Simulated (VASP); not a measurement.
# La with LDA: from relaxation to properties

Aim: relax La, then compute properties on the relaxed cell. The steps: full relaxation (LDA), second relaxation, density, ELF and potential (LDA), band structure (LDA), density of states (LDA), core-level energies (LDA) and bands along the symmetry lines (LDA + SOC). The start cell is built, not measured: it takes the structure of COD entry 9010991, Gd (space group 194 there), with all of its atoms replaced by other elements, volume scaled by an estimate. Left out of this account: 1 further run (relaxation: it shows nothing beyond the runs told).

Method: LDA; plane waves and PAW (La), in the first sound run; inputs show where later runs differ, in VASP 6.6.1.

## 1. Set-up

Before any relaxation, the start is as follows. It takes space group P-1 (No. 2, triclinic). The conventional cell has a = 3.839 Å, b = 3.839 Å, c = 6.105 Å, α = 90.00°, β = 90.00°, γ = 120.00°. Nearest to La lie 12 La at 3.74 to 3.84 Å. It derives from Gd. it takes the structure of COD entry 9010991, Gd (space group 194 there), with all of its atoms replaced by other elements, volume scaled by an estimate.

As a file:

```cif
data_structure
_symmetry_space_group_name_H-M 'P-1'
_symmetry_Int_Tables_number 2
_cell_length_a 3.8389
_cell_length_b 3.8389
_cell_length_c 6.1054
_cell_angle_alpha 90.000
_cell_angle_beta 90.000
_cell_angle_gamma 120.000
_cell_volume 77.92
loop_
_atom_site_label
_atom_site_type_symbol
_atom_site_symmetry_multiplicity
_atom_site_Wyckoff_symbol
_atom_site_fract_x
_atom_site_fract_y
_atom_site_fract_z
_atom_site_occupancy
La1 La 2 i 0.66797 0.33979 0.24879 1
```

## 2. Full relaxation (LDA)

The start need not lie at this functional's minimum. ISIF = 3 frees volume, shape and positions, and EDIFFG sets the threshold on forces and stress at which the search stops. LDA, the lowest rung, knows the local density alone.

File INCAR:

```
SYSTEM = La
PREC = Accurate
ENCUT = 400
EDIFF = 1E-06
NELM = 100
ISMEAR = 1
SIGMA = 0.2
LREAL = .FALSE.
ALGO = Normal
GGA = CA
LORBIT = 11
LWAVE = .FALSE.
LCHARG = .FALSE.
IBRION = 2
NSW = 60
ISIF = 3
EDIFFG = -0.01
```

File POSCAR:

```
La
1.0
    3.8389500000      0.0000000000      0.0000000000
   -1.9194750000      3.3246280000      0.0000000000
    0.0000000000      0.0000000000      6.1053660000
La
2
Direct
    0.3421390000      0.6725570000      0.2489740000
    0.6625570000      0.3289160000      0.7514030000
```

File KPOINTS:

```
Automatic mesh
0
Gamma
6 6 3
0 0 0
```

Potentials, in the order of the species: La (LDA family, release 64).

Launch:

```console
$ mpirun -np 1 vasp_std
```

The program printed:

```text
[banner, memory and clock lines left out]
running    1 mpi-ranks, on    1 nodes
 distrk:  each k-point on    1 cores,    1 groups
 distr:  one band on    1 cores,    1 groups

 POSCAR found type information on POSCAR La
 POSCAR found :  1 types and       2 ions
 LDA part: xc-table for (Slater(with rela. corr.)+CA(PZ))
 , standard interpolation
 POSCAR, INCAR and KPOINTS ok, starting setup
 FFT: planning ... GRIDC
 FFT: planning ... GRID_SOFT
 FFT: planning ... GRID
 WAVECAR not read
 entering main loop
       N       E                     dE             d eps       ncg     rms          rms(c)
DAV:   1     0.236687750401E+03    0.23669E+03   -0.70417E+03  1688   0.162E+03
DAV:   2     0.247659366160E+02   -0.21192E+03   -0.21024E+03  2560   0.332E+02
DAV:   3    -0.676923932530E+01   -0.31535E+02   -0.31116E+02  2844   0.145E+02
DAV:   4    -0.106076611858E+02   -0.38384E+01   -0.36179E+01  3345   0.502E+01
DAV:   5    -0.109683579742E+02   -0.36070E+00   -0.35816E+00  2816   0.132E+01    0.306E+00
DAV:   6    -0.109848610824E+02   -0.16503E-01   -0.52708E-01  3344   0.566E+00    0.152E+00
DAV:   7    -0.109718363811E+02    0.13025E-01   -0.43735E-02  3080   0.170E+00    0.492E-01
DAV:   8    -0.109700955868E+02    0.17408E-02   -0.54171E-03  3353   0.540E-01    0.920E-02
DAV:   9    -0.109700250993E+02    0.70487E-04   -0.68540E-04  3312   0.188E-01    0.447E-02
DAV:  10    -0.109700467957E+02   -0.21696E-04   -0.11434E-04  3346   0.780E-02    0.236E-02
DAV:  11    -0.109700487413E+02   -0.19456E-05   -0.13545E-05  2648   0.317E-02    0.110E-02
DAV:  12    -0.109700484274E+02    0.31385E-06   -0.22917E-06  2016   0.191E-02
   1 F= -.10970048E+02 E0= -.10970043E+02  d E =-.109700E+02
 curvature:   0.00 expect dE= 0.000E+00 dE for cont linesearch  0.000E+00
 trial: gam= 0.00000 g(F)=  0.165E-03 g(S)=  0.307E+00 ort = 0.000E+00 (trialstep = 0.100E+01)
 search vector abs. value=  0.308E+00
 bond charge predicted
       N       E                     dE             d eps       ncg     rms          rms(c)
DAV:   1    -0.140496036272E+02   -0.30796E+01   -0.96833E+01  2247   0.107E+02    0.822E+00
DAV:   2    -0.120106315467E+02    0.20390E+01   -0.86332E+00  2946   0.385E+01    0.440E+00
DAV:   3    -0.111762151864E+02    0.83442E+00   -0.62595E+00  2496   0.242E+01    0.184E+00
DAV:   4    -0.111384100681E+02    0.37805E-01   -0.13053E+00  3352   0.153E+01    0.403E-01
DAV:   5    -0.111546678858E+02   -0.16258E-01   -0.99865E-02  3122   0.283E+00    0.508E-01
DAV:   6    -0.111580828516E+02   -0.34150E-02   -0.28177E-02  3312   0.123E+00    0.287E-01
DAV:   7    -0.111560779029E+02    0.20049E-02   -0.77979E-03  2592   0.101E+00    0.557E-02
DAV:   8    -0.111561360726E+02   -0.58170E-04   -0.61694E-04  3297   0.299E-01    0.309E-02
DAV:   9    -0.111561439150E+02   -0.78424E-05   -0.30158E-05  3054   0.428E-02    0.693E-03
DAV:  10    -0.111561458533E+02   -0.19383E-05   -0.41100E-06  2345   0.229E-02    0.176E-03
DAV:  11    -0.111561456527E+02    0.20051E-06   -0.76720E-07  1953   0.192E-02
   2 F= -.11156146E+02 E0= -.11155618E+02  d E =-.186097E+00
[... from here on, the cycles between the ionic steps are left out ...]
   3 F= -.11161893E+02 E0= -.11161254E+02  d E =-.191844E+00
   4 F= -.11161915E+02 E0= -.11161259E+02  d E =-.191866E+00
   5 F= -.11163736E+02 E0= -.11163197E+02  d E =-.182100E-02
   6 F= -.11164266E+02 E0= -.11163503E+02  d E =-.235112E-02
   7 F= -.11164272E+02 E0= -.11163470E+02  d E =-.235729E-02
   8 F= -.11164409E+02 E0= -.11163607E+02  d E =-.136774E-03
   9 F= -.11164515E+02 E0= -.11163722E+02  d E =-.243086E-03
  10 F= -.11164627E+02 E0= -.11163853E+02  d E =-.112582E-03
  11 F= -.11164767E+02 E0= -.11164046E+02  d E =-.252019E-03
 curvature:  -3.57 expect dE=-0.637E-04 dE for cont linesearch -0.105E-06
 trial: gam= 0.11164 g(F)=  0.997E-05 g(S)=  0.789E-05 ort = 0.296E-05 (trialstep = 0.131E+01)
 search vector abs. value=  0.222E-04
 bond charge predicted
       N       E                     dE             d eps       ncg     rms          rms(c)
DAV:   1    -0.111648187222E+02   -0.51742E-04   -0.55931E-03  2953   0.130E+00    0.329E-02
DAV:   2    -0.111647950655E+02    0.23657E-04   -0.27984E-04  2973   0.148E-01    0.149E-02
DAV:   3    -0.111647854430E+02    0.96225E-05   -0.38758E-05  3304   0.742E-02    0.399E-03
DAV:   4    -0.111647853327E+02    0.11025E-06   -0.20506E-06  2016   0.143E-02
  12 F= -.11164785E+02 E0= -.11164037E+02  d E =-.184187E-04
 trial-energy change:   -0.000018  1 .order   -0.000020   -0.000024   -0.000016
 step:   4.1819(harm=  4.1819)  dis= 0.00162  next Energy=   -11.164805 (dE=-0.380E-04)
 reached required accuracy - stopping structural energy minimisation
```

Wall time 6.5 min (1 MPI rank of Intel Xeon Platinum 8488C (Sapphire Rapids), shared host); peak memory 0.19 GiB.

Lines that name or quote the potential files are left out of all logs, and their timing lines are given in words.

From OUTCAR (step 2):

```text
ion  position               nearest neighbor table
   1  0.342  0.673  0.249-
   2  0.663  0.329  0.751-

  LATTYP: Found a hexagonal cell.
 ALAT       =     3.8389500000
 C/A-ratio  =     1.5903739304

 Subroutine GETGRP returns: Found  2 space group operations
 (whereof  1 operations were pure point group operations)

The static configuration has the point symmetry C_1 .
 The point group associated with its full space group is S_2 .

 Found     56 irreducible k-points:

   k-points           NKPTS =     56   k-points in BZ     NKDIM =     56   number of bands    NBANDS=     15

   dimension x,y,z NGX =    28 NGY =   28 NGZ =   40
   dimension x,y,z NGXF=    56 NGYF=   56 NGZF=   80

   ENCUT  =  400.0 eV  29.40 Ry    5.42 a.u.   6.26  6.26  9.96*2*pi/ulx,y,z

   NELECT =      22.0000    total number of electrons

 k-points in reciprocal lattice and weights: Automatic mesh
   0.00000000  0.00000000  0.00000000       0.009
   0.16666667  0.00000000  0.00000000       0.019
   0.00000000  0.16666667  0.00000000       0.019
  -0.16666667  0.16666667  0.00000000       0.019
   0.33333333  0.00000000  0.00000000       0.019
   0.00000000  0.33333333  0.00000000       0.019
  -0.33333333  0.33333333  0.00000000       0.019
   0.50000000 -0.00000000  0.00000000       0.009
   0.00000000  0.50000000  0.00000000       0.009
[...]
0.33333333  0.33333333  0.33333333       0.019
  -0.33333333 -0.33333333  0.33333333       0.019

 average (electrostatic) potential at core
       1 -94.7389       2 -94.7389

 E-fermi :   9.1221

 k-point     1 :       0.0000    0.0000    0.0000
  band No.  band energies     occupation
    ...
      6      -6.1826      2.00000
      7      -6.1809      2.00000
      8      -6.1219      2.00000
      9       6.0509      2.00000
     10       7.1387      2.00000
     11      10.1320     -0.00000
     12      10.4228     -0.00000
     13      10.4249     -0.00000
     14      10.6078     -0.00000
     15      10.7439     -0.00000

 k-point     2 :       0.1667    0.0000    0.0000
  band No.  band energies     occupation
    ...
      6      -6.6011      2.00000
      7      -6.2338      2.00000
      8      -6.1994      2.00000
      9       6.8571      2.00000
     10       7.7838      2.00000
     11       9.2489      0.13057
     12       9.8636     -0.00000
     13      10.1559     -0.00000
     14      10.4739     -0.00000
     15      10.6730     -0.00000

 k-point     3 :       0.0000    0.1667    0.0000
  band No.  band energies     occupation
    ...
      6      -6.5998      2.00000
      7      -6.2347      2.00000
      8      -6.2001      2.00000
      9       6.8573      2.00000
     10       7.7866      2.00000
     11       9.2454      0.14556
     12       9.8687     -0.00000
     13      10.1573     -0.00000
     14      10.4729     -0.00000
     15      10.6725     -0.00000

  Total       -0.0009724      0.0000034      0.0154616     -0.0001001     -0.0001869     -0.0002930
  in kB       -0.0241393      0.0000833      0.3838195     -0.0024853     -0.0046399     -0.0072745
  external PRESSURE =       0.1199212 kB  Pullay stress =       0.0000000 kB

  energy-cutoff  :      400.00
  volume of cell :       64.54
      direct lattice vectors                 reciprocal lattice vectors
     3.594565496 -0.000010343  0.000109727     0.278198203  0.160618445 -0.000012321
    -1.797291583  3.112987980  0.000011434     0.000000925  0.321235311 -0.000007133
     0.000181508  0.000128081  5.767854910    -0.000005292 -0.000003692  0.173374680

 POSITION                                       TOTAL-FORCE (eV/Angst)
 -----------------------------------------------------------------------------------
      0.00835      2.07898      1.44464        -0.002776     -0.003066     -0.006102
      1.80333      1.03871      4.32551         0.002776      0.003066      0.006102
 -----------------------------------------------------------------------------------
    total drift:                               -0.000001     -0.000000     -0.000002

  FREE ENERGIE OF THE ION-ELECTRON SYSTEM (eV)
  ---------------------------------------------------
  free  energy   TOTEN  =       -11.1647853327 eV

  energy  without entropy=      -11.1625412669  energy(sigma->0) =      -11.16403731

 reached required accuracy - stopping structural energy minimisation

 total charge
# of ion       s       p       d       f       tot
--------------------------------------------------
    1        2.094   5.518   1.002   0.126   8.741
    2        2.094   5.518   1.002   0.126   8.741
--------------------------------------------------
tot          4.189  11.037   2.005   0.252  17.483

[... 3 further parts left out ...]
```

CONTCAR:

```
La
   1.00000000000000
     3.5945654964040639   -0.0000103428100784    0.0001097266138612
    -1.7972915825879934    3.1129879800283993    0.0000114342594719
     0.0001815079467970    0.0001280808495171    5.7678549095569238
  La
     2
Direct
     0.3362297192166163    0.6678328007213976    0.2504562778558692
     0.6684662807833865    0.3336401992785994    0.7499207221441313
```

The k-mesh is coarse for a metal. After so large a change of volume the plane waves of the start cell no longer fit, so the final stress carries a basis-set error. The run keeps the 2 symmetry operations of its start, so it cannot find a distortion of lower symmetry.

Relaxation path:

```csv
step,energy less that of the first step (eV),largest force (eV/Å),pressure (GPa),volume (Å³)
1,0.0000,0.0413,-4.23,77.92
2,-0.1861,0.0465,-0.89,66.88
3,-0.1918,0.0450,-0.10,64.94
4,-0.1919,0.0447,0.02,64.69
5,-0.1937,0.0377,0.01,64.57
6,-0.1942,0.0326,0.03,64.47
7,-0.1942,0.0321,0.05,64.46
8,-0.1944,0.0277,0.00,64.58
9,-0.1945,0.0207,-0.09,64.81
10,-0.1946,0.0162,-0.08,64.75
11,-0.1947,0.0102,0.00,64.56
12,-0.1947,0.0074,0.01,64.54
```

```csv
cell as run,before,after,change
a (Å),3.839,3.595,-6.4 %
b (Å),3.839,3.595,-6.4 %
c (Å),6.105,5.768,-5.5 %
volume (Å³/atom),38.96,32.27,-17.2 %
```

The atoms that moved most (Å, as changes of fractional coordinates times the final cell):

```csv
atom,dx,dy,dz,length
La1,-0.013,-0.015,0.009,0.021
La2,0.013,0.015,-0.009,0.021
```

Final coordinates:

```cif
data_structure
_symmetry_space_group_name_H-M 'P 1'
_symmetry_Int_Tables_number 1
_cell_length_a 3.5946
_cell_length_b 3.5946
_cell_length_c 5.7679
_cell_angle_alpha 90.000
_cell_angle_beta 89.996
_cell_angle_gamma 120.000
_cell_volume 64.54
loop_
_atom_site_label
_atom_site_type_symbol
_atom_site_fract_x
_atom_site_fract_y
_atom_site_fract_z
_atom_site_occupancy
La1 La 0.33623 0.66783 0.25046 1
La2 La 0.66847 0.33364 0.74992 1
```

This step gave:

* electrons: 22
* bands: 15
* irreducible k-points: 56
* symmetry operations: 2
* free energy (TOTEN): -11.16 eV
* energy at zero smearing: -11.16 eV
* Fermi energy: 9.122 eV
* pressure: 0.01199 GPa
* metallic: yes
* SCF cycles over all ionic steps: 83

It ends with a largest force of 0.007 eV/Å and a pressure of 0.01 GPa.

(Part 1 of 4 ends here.)

[Lines on the potential files, build, host, timing and source positions are cut from VASP's logs without a mark.]

[Logs are printed without paths, hosts, clocks, repeated set-up lines and the standing remarks that a program may print on its own settings, such as how far it seeks lower states.]

[Hosts, paths, dates, database ids (printed as entryN), source tags and the programs' standing remarks are cut or masked in the printed files.]

[A measured line is paired with the nearest computed mode of its activity, which favours agreement.]

[In band tables of VASP the shares of atoms and orbitals are scaled to a sum of 1 inside the atoms' spheres.]
